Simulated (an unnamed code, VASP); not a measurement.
**Ga2O3 (C2/m): VASP beside the unnamed code**

One calculation is typed for both programs; each brings its own data sets. How far apart do they land? Of the first pair: The structure shown is the start of the unnamed-code relaxation below; VASP solves that cell, so the two are compared at the walk's first step.

Calculated with the unnamed code; plane waves, with VASP 6.6.1 beside it; HSE06.

### 1. Set-up

The cell holds 60 atoms: 24 Ga and 36 O. Its edges and angles: a = 12.454 Å, b = 9.250 Å, c = 5.878 Å, α = 90.0°, β = 103.7°, γ = 90.0°.

### 2. The unnamed code: relaxation, HSE06

The unnamed code runs on its default PAW (the set named soft_2) files.

The two programs are compared at the cell with which this relaxation starts, whose forces are those of its first step.

The input, input.yaml:

```yaml
crystal:
  lattice:
    - [12.45417667, 0.0, 0.01246331]
    - [0.0, 9.24986337, 0.0]
    - [-1.397974505, 0.0, 5.708931675]
  atoms:
    - { symbol: Ga, position: [0.341497, 0.0, 0.685823] }
    - { symbol: Ga, position: [0.841497, 0.1666666666667, 0.685823] }
    - { symbol: Ga, position: [0.158503, 0.1666666666667, 0.314177] }
    - { symbol: Ga, position: [0.658503, 0.0, 0.314177] }
    - { symbol: Ga, position: [0.410074, 0.1666666666667, 0.205272] }
    - { symbol: Ga, position: [0.910074, 0.0, 0.205272] }
    - { symbol: Ga, position: [0.089926, 0.0, 0.794728] }
    - { symbol: Ga, position: [0.589926, 0.1666666666667, 0.794728] }
    - { symbol: O, position: [0.003976, 0.1666666666667, 0.743312] }
    - { symbol: O, position: [0.503976, 0.0, 0.743312] }
    - { symbol: O, position: [0.496024, 0.0, 0.256688] }
    - { symbol: O, position: [0.996024, 0.1666666666667, 0.256688] }
    - { symbol: O, position: [0.326305, 0.1666666666667, 0.435665] }
    - { symbol: O, position: [0.826305, 0.0, 0.435665] }
    - { symbol: O, position: [0.173695, 0.0, 0.564335] }
    - { symbol: O, position: [0.673695, 0.1666666666667, 0.564335] }
    - { symbol: O, position: [0.163509, 0.0, 0.109202] }
    - { symbol: O, position: [0.663509, 0.1666666666667, 0.109202] }
    - { symbol: O, position: [0.336491, 0.1666666666667, 0.890798] }
    - { symbol: O, position: [0.836491, 0.0, 0.890798] }
    - { symbol: Ga, position: [0.341497, 0.3333333333333, 0.685823] }
    - { symbol: Ga, position: [0.841497, 0.5, 0.685823] }
    - { symbol: Ga, position: [0.158503, 0.5, 0.314177] }
    - { symbol: Ga, position: [0.658503, 0.3333333333333, 0.314177] }
    - { symbol: Ga, position: [0.410074, 0.5, 0.205272] }
    - { symbol: Ga, position: [0.910074, 0.3333333333333, 0.205272] }
    - { symbol: Ga, position: [0.089926, 0.3333333333333, 0.794728] }
    - { symbol: Ga, position: [0.589926, 0.5, 0.794728] }
    - { symbol: O, position: [0.003976, 0.5, 0.743312] }
    - { symbol: O, position: [0.503976, 0.3333333333333, 0.743312] }
    - { symbol: O, position: [0.496024, 0.3333333333333, 0.256688] }
    - { symbol: O, position: [0.996024, 0.5, 0.256688] }
    - { symbol: O, position: [0.326305, 0.5, 0.435665] }
    - { symbol: O, position: [0.826305, 0.3333333333333, 0.435665] }
    - { symbol: O, position: [0.173695, 0.3333333333333, 0.564335] }
    - { symbol: O, position: [0.673695, 0.5, 0.564335] }
    - { symbol: O, position: [0.163509, 0.3333333333333, 0.109202] }
    - { symbol: O, position: [0.663509, 0.5, 0.109202] }
    - { symbol: O, position: [0.336491, 0.5, 0.890798] }
    - { symbol: O, position: [0.836491, 0.3333333333333, 0.890798] }
    - { symbol: Ga, position: [0.341497, 0.6666666666667, 0.685823] }
    - { symbol: Ga, position: [0.841497, 0.8333333333333, 0.685823] }
    - { symbol: Ga, position: [0.158503, 0.8333333333333, 0.314177] }
    - { symbol: Ga, position: [0.658503, 0.6666666666667, 0.314177] }
    - { symbol: Ga, position: [0.410074, 0.8333333333333, 0.205272] }
    - { symbol: Ga, position: [0.910074, 0.6666666666667, 0.205272] }
    - { symbol: Ga, position: [0.089926, 0.6666666666667, 0.794728] }
    - { symbol: Ga, position: [0.589926, 0.8333333333333, 0.794728] }
    - { symbol: O, position: [0.003976, 0.8333333333333, 0.743312] }
    - { symbol: O, position: [0.503976, 0.6666666666667, 0.743312] }
    - { symbol: O, position: [0.496024, 0.6666666666667, 0.256688] }
    - { symbol: O, position: [0.996024, 0.8333333333333, 0.256688] }
    - { symbol: O, position: [0.326305, 0.8333333333333, 0.435665] }
    - { symbol: O, position: [0.826305, 0.6666666666667, 0.435665] }
    - { symbol: O, position: [0.173695, 0.6666666666667, 0.564335] }
    - { symbol: O, position: [0.673695, 0.8333333333333, 0.564335] }
    - { symbol: O, position: [0.163509, 0.6666666666667, 0.109202] }
    - { symbol: O, position: [0.663509, 0.8333333333333, 0.109202] }
    - { symbol: O, position: [0.336491, 0.8333333333333, 0.890798] }
    - { symbol: O, position: [0.836491, 0.6666666666667, 0.890798] }
basis:
  ecutwfc: 420.0
  ecutrho_ratio: 4
  xc_grid: 2
  fft_grid_basis: typed
  precision: f64
kpoints:
  mp_grid: { grid: [1, 1, 2] }
hamiltonian:
  xc: hse06
  pseudopotentials: { kind: paw }
scf:
  max_iter: 100
  occupations: { method: fixed }
relax:
  f_tol: 0.03
  max_steps: 45
output:
  forces: true
checkpoint:
  write: "../host.hrelax.run"
  compress: false
  write_wavefunctions: true
  write_every: 100000
```

On the command line:

```console
> dft run input.yaml --threads 10 --pin off --max-ram 65945MiB --backend cuda --events-out ev --progress --plain --runs-dir out
```

Numbers of over 12 decimals in the logs are rounded to 6 here.

Log:

```text
exact exchange: scf.exx.singularity resolves to wigner_seitz, which cuts the screened interaction at the faces of the exchange supercell's Wigner-Seitz cell, so that each pair interacts once, at the shortest of its separations (the periodic images that this leaves out come, for a point-like exchange hole, to about 0.006 eV on a filled level). The cut falls within the interaction's reach, and what an exchange supercel [...]
Engine: dft, x86_64-unknown-linux-gnu
Pseudopotentials: kind: paw
Pseudopotential: Ga, paw, valence charge 13, recommended cutoff 420 eV (normal), Ga.paw
Pseudopotential: O, paw, valence charge 6, recommended cutoff 420 eV (normal), O.paw
Functional definition: HSE06
  parameter a = 0.25
  parameter omega = 0.11/bohr
  exchange = pbe_x - a*pbe_x_sr(omega) + a*exact_x_sr(omega)
  correlation = pbe_c
davidson cushion auto → on  (no smearing: the cushion is to keep the highest requested band from converging to the state above it; pin scf.eigensolver.cushion to override)
device memory: the entry about to start is reckoned to put 5.5 GiB on a device that reports 78.6 GiB free
GPU FFT provider: cuFFT
GPU libraries: cuBLAS 13.8.2, cuFFT 12.4.0, cuSOLVER 12.3.4
Crystal: 60 atoms, lattice volume = 657.827 Å³
Basis set: ecut = 420 eV, 12901 PW (Γ), exchange–correlation on 180×128×80 points (8 copies of the dense FFT grid, shifted against one another)
Bands: 324, of which v1, the nominal top of the filled ones, is band 264 counted from 1 (263 counted from 0)
Symmetry: 24 space group operations
Space group: C2/m (ITA 12), of the structure as read, at distance tolerance 8.7e-5 Å
k-points: 2
Non-local potential: Ga, projectors of the file, l = 0: 2, l = 1: 2, l = 2: 3, l = 3: 1
Non-local potential: O, projectors of the file, l = 0: 2, l = 1: 2, l = 2: 1
PAW form: soft (Blöchl's): semilocal exchange-correlation on the pseudo side does not see the compensation charge
PAW frozen core: Ga, regenerated for the run's functional, and the local potential with it (the file was generated under x = pbe(κ = 0.804, μ = 0.219515), c = pbe(β = 0.066725))
PAW frozen core: O, regenerated for the run's functional, and the local potential with it (the file was generated under x = pbe(κ = 0.804, μ = 0.219515), c = pbe(β = 0.066725))
PAW one-centre angular grid: Ga, 590 points (default); XC on 64 Gauss nodes
PAW one-centre angular grid: O, 110 points (default); XC on 96 Gauss nodes
Initial density: superposition of atomic densities (neutral atoms: chi_scale 0, normalization atom), corrected by the library's trained network
Initial wavefunctions: pseudopotential atomic-orbital guess
GPU buffer pool allocated for 230400 grid points (all kernels)
GPU transforms: local potential and band sums: pruned to the plane-wave sphere, on 81×64×40
Functional: x = pbe(κ = 0.804, μ = 0.219515), c = pbe(β = 0.066725), warm-up for x = pbe(κ = 0.804, μ = 0.219515) + 0.25 (exact − pbe) at short range (hse, ω = 0.207870 Å⁻¹), c = pbe(β = 0.066725); HSE06 as pw.x's `hse` composes it (authors' and Libxc's form: `xc: wpbeh`)
SCF iter   1: F=—  HF=-111239.986417 eV  |F-HF|=—  |Δ(HF+E_count)|=         —  Δρ=2.10e-3  dr2=1.31e-2  ethr=1.77e-3  ⟨swp⟩=8.0  Hψ=2905  notcnv=0
preconditioner: auto → none  [insulator: Δε(μ)=2.021 eV  Ē_g=17.425 eV  n_scr=202 (ndim 8)  ℏωp=33.3 eV  f_vac=0.020]
SCF iter   2: F=—  HF=-111239.999386 eV  |F-HF|=—  |Δ(HF+E_count)|=   1.30e-2  Δρ=1.18e-3  dr2=4.17e-3  ethr=2.49e-6  ⟨swp⟩=6.5  Hψ=2498  notcnv=0
SCF iter   3: F=—  HF=-111240.000042 eV  |F-HF|=—  |Δ(HF+E_count)|=   6.56e-4  Δρ=5.37e-4  dr2=7.03e-4  ethr=7.91e-7  ⟨swp⟩=3.0  Hψ=1665  notcnv=0
SCF iter   4: F=—  HF=-111240.000971 eV  |F-HF|=—  |Δ(HF+E_count)|=   9.30e-4  Δρ=2.97e-4  dr2=3.95e-4  ethr=1.33e-7  ⟨swp⟩=3.5  Hψ=1774  notcnv=0
iter 5 solved again at ethr=1.56e-9 eV; its pass at ethr=7.48e-8 eV (dr2=8.22e-6 eV) is discarded
[...]
k-point 1: bands = [... 260 lower, 5.9086, 5.9086, 5.9742, 6.2594, 12.5297, 12.7604, 12.9976, 13.2484, ... 26 higher]
  guard bands above this table: 30 of the run's 324 bands. The solve was not asked for them (output.publish_guard_bands: true or output.eigenvalues: true publishes all)
--- Relaxed structure (4 steps of the walk, 4 accepted, 0 SCFs on fresh bases) ---
  F+E_penalty+E_count = -111247.41790655 eV   max|allowed force component| = 2.804e-2 eV/Å
  atoms:
    - { symbol: Ga, position: [0.342298, -2.046407135716002e-19, 0.684328] }
    - { symbol: Ga, position: [0.842298, 0.166667, 0.684328] }
    - { symbol: Ga, position: [0.157702, 0.166667, 0.315672] }
    - { symbol: Ga, position: [0.657702, 2.0464071357160014e-19, 0.315672] }
    - { symbol: Ga, position: [0.410775, 0.166667, 0.205260] }
    - { symbol: Ga, position: [0.910775, 0, 0.205260] }
    - { symbol: Ga, position: [0.089225, 0, 0.794740] }
    - { symbol: Ga, position: [0.589225, 0.166667, 0.794740] }
    - { symbol: O, position: [0.00461784, 0.166667, 0.741518] }
    - { symbol: O, position: [0.504618, -2.4573041463185984e-19, 0.741518] }
    - { symbol: O, position: [0.495382, 2.457304146318599e-19, 0.258482] }
    - { symbol: O, position: [0.995382, 0.166667, 0.258482] }
    - { symbol: O, position: [0.325267, 0.166667, 0.431895] }
    - { symbol: O, position: [0.825267, -5.169405965910624e-19, 0.431895] }
    - { symbol: O, position: [0.174733, 5.169405965910624e-19, 0.568105] }
    - { symbol: O, position: [0.674733, 0.166667, 0.568105] }
    - { symbol: O, position: [0.158405, 1.4796753475961936e-19, 0.110293] }
    - { symbol: O, position: [0.658405, 0.166667, 0.110293] }
    - { symbol: O, position: [0.341595, 0.166667, 0.889707] }
    - { symbol: O, position: [0.841595, -1.4796753475961929e-19, 0.889707] }
    - { symbol: Ga, position: [0.342298, 0.333333, 0.684328] }
    - { symbol: Ga, position: [0.842298, 0.500000, 0.684328] }
    - { symbol: Ga, position: [0.157702, 0.500000, 0.315672] }
    - { symbol: Ga, position: [0.657702, 0.333333, 0.315672] }
    - { symbol: Ga, position: [0.410775, 0.500000, 0.205260] }
    - { symbol: Ga, position: [0.910775, 0.333333, 0.205260] }
    - { symbol: Ga, position: [0.089225, 0.333333, 0.794740] }
    - { symbol: Ga, position: [0.589225, 0.500000, 0.794740] }
    - { symbol: O, position: [0.00461784, 0.500000, 0.741518] }
    - { symbol: O, position: [0.504618, 0.333333, 0.741518] }
    - { symbol: O, position: [0.495382, 0.333333, 0.258482] }
    - { symbol: O, position: [0.995382, 0.500000, 0.258482] }
    - { symbol: O, position: [0.325267, 0.500000, 0.431895] }
    - { symbol: O, position: [0.825267, 0.333333, 0.431895] }
    - { symbol: O, position: [0.174733, 0.333333, 0.568105] }
    - { symbol: O, position: [0.674733, 0.500000, 0.568105] }
    - { symbol: O, position: [0.158405, 0.333333, 0.110293] }
    - { symbol: O, position: [0.658405, 0.500000, 0.110293] }
    - { symbol: O, position: [0.341595, 0.500000, 0.889707] }
    - { symbol: O, position: [0.841595, 0.333333, 0.889707] }
    - { symbol: Ga, position: [0.342298, 0.666667, 0.684328] }
    - { symbol: Ga, position: [0.842298, 0.833333, 0.684328] }
    - { symbol: Ga, position: [0.157702, 0.833333, 0.315672] }
    - { symbol: Ga, position: [0.657702, 0.666667, 0.315672] }
    - { symbol: Ga, position: [0.410775, 0.833333, 0.205260] }
    - { symbol: Ga, position: [0.910775, 0.666667, 0.205260] }
    - { symbol: Ga, position: [0.089225, 0.666667, 0.794740] }
    - { symbol: Ga, position: [0.589225, 0.833333, 0.794740] }
[...]
- { symbol: O, position: [0.325267, 0.833333, 0.431895] }
    - { symbol: O, position: [0.825267, 0.666667, 0.431895] }
    - { symbol: O, position: [0.174733, 0.666667, 0.568105] }
    - { symbol: O, position: [0.674733, 0.833333, 0.568105] }
    - { symbol: O, position: [0.158405, 0.666667, 0.110293] }
    - { symbol: O, position: [0.658405, 0.833333, 0.110293] }
    - { symbol: O, position: [0.341595, 0.833333, 0.889707] }
    - { symbol: O, position: [0.841595, 0.666667, 0.889707] }
```

Elapsed: 22 s, on 1 × NVIDIA H100 80GB HBM3 with 10 threads of AMD EPYC 7R13 (Zen 3), shared host; peak memory 2.3 GiB.

The column dr2 measures how far the density is from self-consistency, as an energy; F and HF (Harris–Foulkes) agree once it is small.

### 3. VASP: single point, HSE06, start cell, pair 1

The same cell, functional and mesh now go to VASP, with its own data sets.

Lines of VASP's logs that name or quote its potential files are left out.

The run reads the wave functions of an earlier VASP run, which isn't shown here.

The input, INCAR:

```
SYSTEM = Ga2O3
PREC = Accurate
ENCUT = 520
EDIFF = 1E-06
NELM = 100
ISMEAR = 0
SIGMA = 0.01
LREAL = Auto
ALGO = Normal
LHFCALC = .TRUE.
AEXX = 0.25
GGA = PE
HFSCREEN = 0.208
LASPH = .TRUE.
NBANDS = 306
PRECFOCK = Fast
LORBIT = 11
LWAVE = .FALSE.
LCHARG = .FALSE.
ISIF = 2
```

The input, POSCAR:

```
Ga2O3
1.0
   12.4541766700      0.0000000000      0.0124633100
    0.0000000000      9.2498633700      0.0000000000
   -1.3979745050      0.0000000000      5.7089316750
Ga O
24 36
Direct
    0.3414970112      0.0000000000      0.6858230296
    0.8414969715      0.1666666780      0.6858229149
    0.1585029959      0.1666666780      0.3141769126
    0.6585029758      0.0000000000      0.3141769731
    0.4100740042      0.1666666780      0.2052720522
    0.9100739644      0.0000000000      0.2052719375
    0.0899260227      0.0000000000      0.7947280651
    0.5899259829      0.1666666780      0.7947279505
    0.3414970112      0.3333333560      0.6858230296
    0.8414969715      0.5000000341      0.6858229149
    0.1585029959      0.5000000341      0.3141769126
    0.6585029758      0.3333333560      0.3141769731
    0.4100740042      0.5000000341      0.2052720522
    0.9100739644      0.3333333560      0.2052719375
    0.0899260227      0.3333333560      0.7947280651
    0.5899259829      0.5000000341      0.7947279505
    0.3414970112      0.6666667121      0.6858230296
    0.8414969715      0.8333332820      0.6858229149
    0.1585029959      0.8333332820      0.3141769126
    0.6585029758      0.6666667121      0.3141769731
    0.4100740042      0.8333332820      0.2052720522
    0.9100739644      0.6666667121      0.2052719375
    0.0899260227      0.6666667121      0.7947280651
    0.5899259829      0.8333332820      0.7947279505
    0.0039760341      0.1666666780      0.7433120042
    0.5039760140      0.0000000000      0.7433120647
    0.4960239731      0.0000000000      0.2566879379
    0.9960240332      0.1666666780      0.2566879982
    0.3263050444      0.1666666780      0.4356650772
    0.8263050046      0.0000000000      0.4356649626
    0.1736949825      0.0000000000      0.5643350401
    0.6736950230      0.1666666780      0.5643349253
    0.1635089785      0.0000000000      0.1092020666
    0.6635090190      0.1666666780      0.1092019518
    0.3364909681      0.1666666780      0.8907980509
    0.8364910086      0.0000000000      0.8907979361
    0.0039760341      0.5000000341      0.7433120042
    0.5039760140      0.3333333560      0.7433120647
    0.4960239731      0.3333333560      0.2566879379
    0.9960240332      0.5000000341      0.2566879982
    0.3263050444      0.5000000341      0.4356650772
    0.8263050046      0.3333333560      0.4356649626
    0.1736949825      0.3333333560      0.5643350401
    0.6736950230      0.5000000341      0.5643349253
    0.1635089785      0.3333333560      0.1092020666
    0.6635090190      0.5000000341      0.1092019518
    0.3364909681      0.5000000341      0.8907980509
    0.8364910086      0.3333333560      0.8907979361
    0.0039760341      0.8333332820      0.7433120042
    0.5039760140      0.6666667121      0.7433120647
    0.4960239731      0.6666667121      0.2566879379
    0.9960240332      0.8333332820      0.2566879982
    0.3263050444      0.8333332820      0.4356650772
    0.8263050046      0.6666667121      0.4356649626
    0.1736949825      0.6666667121      0.5643350401
    0.6736950230      0.8333332820      0.5643349253
    0.1635089785      0.6666667121      0.1092020666
    0.6635090190      0.8333332820      0.1092019518
    0.3364909681      0.8333332820      0.8907980509
    0.8364910086      0.6666667121      0.8907979361
```

The input, KPOINTS:

```
Automatic mesh
0
Gamma
1 1 2
0 0 0
```

Potentials, in the order of the species: Ga_d and O (PBE family, release 64).

On the command line:

```console
> export OMP_NUM_THREADS=3
> mpirun -np 1 vasp_std
```

Log:

```text
[banner, memory and clock lines left out]
running    1 mpi-ranks, on    1 nodes
[...]
Offloading initialized ...    1 GPUs detected
[...]
LDA part: xc-table for (Slater+PW92), standard interpolation
 found WAVECAR, reading the header
 POSCAR, INCAR and KPOINTS ok, starting setup
[...]
reading WAVECAR
 the WAVECAR file was read successfully
 initial charge from wavefunction
 entering main loop
       N       E                     dE             d eps       ncg     rms          rms(c)
DAV:   1    -0.449561930157E+03   -0.44956E+03   -0.16491E+01  1712   0.269E+01    0.283E+00
DAV:   2    -0.449808184029E+03   -0.24625E+00   -0.33750E+00  1560   0.678E+00    0.195E+00
DAV:   3    -0.449782334100E+03    0.25850E-01   -0.49453E-01  1672   0.209E+00    0.130E+00
DAV:   4    -0.449764899239E+03    0.17435E-01   -0.45621E-02  1592   0.628E-01    0.802E-01
[...]
DAV:  11    -0.449755399456E+03    0.66307E-05   -0.19336E-05  1424   0.228E-02    0.172E-02
DAV:  12    -0.449755396861E+03    0.25943E-05   -0.56036E-06  1120   0.214E-02    0.103E-02
DAV:  13    -0.449755395969E+03    0.89264E-06   -0.40267E-06  1032   0.104E-02
   1 F= -.44975540E+03 E0= -.44975540E+03  d E =-.334829E-23
```

Hardware: 1 × NVIDIA H100 80GB HBM3 (shared with other runs) with 1 MPI rank × 3 threads of AMD EPYC 7R13 (Zen 3), shared host.

Parts of OUTCAR (step 3):

```text
  Total      -30.3835979    -30.1137801    -29.3085382      0.0000000      0.0000000     -1.3133687
  in kB      -74.0011014    -73.3439437    -71.3827281      0.0000000      0.0000000     -3.1987894
  external PRESSURE =     -72.9092577 kB  Pullay stress =       0.0000000 kB

 POSITION                                       TOTAL-FORCE (eV/Angst)
 -----------------------------------------------------------------------------------
      3.29430      0.00000      3.91957        -0.038144     -0.000000      0.034924
      9.52139      1.54164      3.92580        -0.038144      0.000000      0.034924
      1.53481      1.54164      1.79559         0.038144     -0.000000     -0.034924
      7.76190      0.00000      1.80182         0.038144      0.000000     -0.034924
      4.82017      1.54164      1.17700         0.020277      0.000000     -0.008642
     11.04726      0.00000      1.18323         0.020277     -0.000000     -0.008642
      0.00895      0.00000      4.53817        -0.020277      0.000000      0.008642
      6.23603      1.54164      4.54440        -0.020277     -0.000000      0.008642
      3.29430      3.08329      3.91957        -0.038144     -0.000000      0.034924
      9.52139      4.62493      3.92580        -0.038144      0.000000      0.034924
      1.53481      4.62493      1.79559         0.038144      0.000000     -0.034924
      7.76190      3.08329      1.80182         0.038144      0.000000     -0.034924
      4.82017      4.62493      1.17700         0.020277      0.000000     -0.008642
     11.04726      3.08329      1.18323         0.020277      0.000000     -0.008642
[...]
-----------------------------------------------------------------------------------
    total drift:                               -0.000336     -0.000071     -0.000446

  FREE ENERGIE OF THE ION-ELECTRON SYSTEM (eV)
  ---------------------------------------------------
  free  energy   TOTEN  =      -449.7553959686 eV

  energy  without entropy=     -449.7553959686  energy(sigma->0) =     -449.75539597

[... 2 further parts left out ...]
```

The k-mesh is coarse for exact exchange; levels may shift by about 0.1 eV on a finer one.

### 4. Comparison

Known differences besides the potentials themselves: exact exchange at q = 0 is treated differently, which shows on coarse meshes; VASP keeps PBE cores, the unnamed code makes them for the functional; fixed occupations in the unnamed code, narrow Gaussian smearing in VASP; the cutoff is 420 eV in the unnamed code and 520 eV in VASP (PREC = Accurate, projectors in real space); VASP takes a coarser grid for exact exchange (PRECFOCK = Fast). Total energies have different zeros and are not compared.

Forces on 7 of the 60 atoms, those with the largest forces and the largest differences (eV/Å; atoms numbered as in POSCAR):

| atom | unnamed code x, y, z | VASP x, y, z |
| --- | --- | --- |
| O45 | -0.290, 0.000, -0.050 | -0.277, 0.000, -0.078 |
| O46 | -0.290, 0.000, -0.050 | -0.277, 0.000, -0.078 |
| O47 | 0.290, 0.000, 0.050 | 0.277, 0.000, 0.078 |
| O48 | 0.290, 0.000, 0.050 | 0.277, 0.000, 0.078 |
| O58 | -0.290, 0.000, -0.050 | -0.277, 0.000, -0.078 |
| O59 | 0.290, 0.000, 0.050 | 0.277, 0.000, 0.078 |
| O60 | 0.290, 0.000, 0.050 | 0.277, 0.000, 0.078 |

The forces differ by 12 meV/Å r.m.s., which is 13.2 % of the r.m.s. force of 0.089 eV/Å (both taken over all components).

[end of part 1 of 2]

[Lines on the potential files, build, host, timing and source positions are cut from VASP's logs without a mark.]

[Logs are printed without paths, hosts, clocks, repeated set-up lines and the standing remarks that a program may print on its own settings, such as how far it seeks lower states.]

[Hosts, paths, dates, database ids (printed as entryN), source tags and the programs' standing remarks are cut or masked in the printed files.]

[VASP runs that did not converge can be left out without a line of their own.]
